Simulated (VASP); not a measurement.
## SmCo5: band structure with PBE

Crystal: SmCo5.

```
Sm Co
1.0
     5.00200    0.00000    0.00000
    -2.50100    4.33186    0.00000
     0.00000    0.00000    3.96400
Sm Co
1 5
Direct
  0.00000 0.00000 0.00000
  0.00000 0.50000 0.50000
  0.50000 0.50000 0.50000
  0.50000 0.00000 0.50000
  0.66667 0.33333 0.00000
  0.33333 0.66667 0.00000
```

| Property | Result |
| --- | --- |
| Program | VASP 6.6.1 |
| Task | band structure |
| Functional | PBE |
| Potentials or basis | VASP PAW PBE potentials, release 64 (Sm_3, Co), 4f in core |
| Cutoff | 520 eV |
| k mesh | 6 × 6 × 7 |
| Occupations | fermi-dirac, width 0.05 eV |
| Spin | collinear spin, ferromagnetic start |
| Starting moments | [5.0, 2.0, 2.0, 2.0, 2.0, 2.0] μB |
| Further INCAR settings | ALGO = Normal; EDIFF = 1e-06; NBANDS = 41 |

* Pressure: -2.5 GPa
* Band gap along the path: none (metal or under the smearing width)
* Net moment: 7.14 μB per cell
* Site moments: Sm -0.25; Co +1.54 μB
* Valence electrons inside the program's atomic spheres: Sm 9.13; Co 8.19, 8.20

Stress tensor (GPa, compression positive):
```
-2.30  0.00  0.00
 0.00 -2.30  0.00
 0.00  0.00 -2.83
```

Levels at the corners of the path, in eV from the Fermi level:
Spin up:
```
point  band 28  band 29  band 30  band 31  band 32  band 33  band 34  band 35
    Γ    -0.55    -0.48    -0.48     0.81     1.05     1.05     1.76     1.90
    M    -1.47    -1.42    -1.36    -0.48     0.02     1.38     1.97     2.48
    M    -1.47    -1.42    -1.36    -0.48     0.02     1.38     1.97     2.48
    K    -1.53    -1.24    -1.24    -0.95    -0.49     1.59     2.75     2.75
    K    -1.53    -1.24    -1.24    -0.95    -0.49     1.59     2.75     2.75
    Γ    -0.55    -0.48    -0.48     0.81     1.05     1.05     1.76     1.90
    Γ    -0.55    -0.48    -0.48     0.81     1.05     1.05     1.76     1.90
    A    -1.13    -0.55    -0.55    -0.55    -0.11    -0.11     0.76     0.76
    A    -1.13    -0.55    -0.55    -0.55    -0.11    -0.11     0.76     0.76
    L    -1.25    -1.10    -0.60    -0.56    -0.38    -0.09     1.67     2.46
    L    -1.25    -1.10    -0.60    -0.56    -0.38    -0.09     1.67     2.46
    H    -1.45    -1.31    -0.85    -0.85     0.19     0.19     0.65     1.60
    H    -1.45    -1.31    -0.85    -0.85     0.19     0.19     0.65     1.60
    A    -1.13    -0.55    -0.55    -0.55    -0.11    -0.11     0.76     0.76
    L    -1.25    -1.10    -0.60    -0.56    -0.38    -0.09     1.67     2.46
    M    -1.47    -1.42    -1.36    -0.48     0.02     1.38     1.97     2.48
    K    -1.53    -1.24    -1.24    -0.95    -0.49     1.59     2.75     2.75
    H    -1.45    -1.31    -0.85    -0.85     0.19     0.19     0.65     1.60
```
Spin down:
| point | band 20 | band 21 | band 22 | band 23 | band 24 | band 25 | band 26 | band 27 | band 28 | band 29 |
| --- | --- | --- | --- | --- | --- | --- | --- | --- | --- | --- |
| Γ | -0.36 | -0.36 | -0.28 | -0.05 | -0.05 | 0.16 | 0.16 | 0.19 | 1.16 | 1.19 |
| M | -1.00 | -0.93 | -0.26 | -0.02 | 0.00 | 0.01 | 0.02 | 0.04 | 0.19 | 0.25 |
| M | -1.00 | -0.93 | -0.26 | -0.02 | 0.00 | 0.01 | 0.02 | 0.04 | 0.19 | 0.25 |
| K | -0.88 | -0.71 | -0.71 | -0.09 | -0.09 | 0.00 | 0.09 | 0.11 | 0.11 | 0.36 |
| K | -0.88 | -0.71 | -0.71 | -0.09 | -0.09 | 0.00 | 0.09 | 0.11 | 0.11 | 0.36 |
| Γ | -0.36 | -0.36 | -0.28 | -0.05 | -0.05 | 0.16 | 0.16 | 0.19 | 1.16 | 1.19 |
| Γ | -0.36 | -0.36 | -0.28 | -0.05 | -0.05 | 0.16 | 0.16 | 0.19 | 1.16 | 1.19 |
| A | -0.96 | -0.45 | -0.45 | 0.11 | 0.11 | 0.12 | 0.18 | 0.18 | 0.56 | 0.58 |
| A | -0.96 | -0.45 | -0.45 | 0.11 | 0.11 | 0.12 | 0.18 | 0.18 | 0.56 | 0.58 |
| L | -1.20 | -1.15 | -0.79 | -0.39 | 0.03 | 0.07 | 0.10 | 0.14 | 0.46 | 0.51 |
| L | -1.20 | -1.15 | -0.79 | -0.39 | 0.03 | 0.07 | 0.10 | 0.14 | 0.46 | 0.51 |
| H | -1.12 | -0.92 | -0.49 | -0.49 | -0.35 | -0.02 | 0.05 | 0.23 | 0.23 | 0.50 |
| H | -1.12 | -0.92 | -0.49 | -0.49 | -0.35 | -0.02 | 0.05 | 0.23 | 0.23 | 0.50 |
| A | -0.96 | -0.45 | -0.45 | 0.11 | 0.11 | 0.12 | 0.18 | 0.18 | 0.56 | 0.58 |
| L | -1.20 | -1.15 | -0.79 | -0.39 | 0.03 | 0.07 | 0.10 | 0.14 | 0.46 | 0.51 |
| M | -1.00 | -0.93 | -0.26 | -0.02 | 0.00 | 0.01 | 0.02 | 0.04 | 0.19 | 0.25 |
| K | -0.88 | -0.71 | -0.71 | -0.09 | -0.09 | 0.00 | 0.09 | 0.11 | 0.11 | 0.36 |
| H | -1.12 | -0.92 | -0.49 | -0.49 | -0.35 | -0.02 | 0.05 | 0.23 | 0.23 | 0.50 |

It took 9.1 min on 1 thread of Intel(R) Xeon(R) Platinum 8488C (Sapphire Rapids), with other jobs on the host, peak memory 0.42 GiB.

Caveat: the magnetic or orbital state may not be the lowest; spin-orbit coupling is left out, which moves the levels of the heavy elements; the 4f electrons are frozen in the core as for a trivalent ion, so they carry no moment and show no levels. The state reached can hang on the start; a lower one may exist.
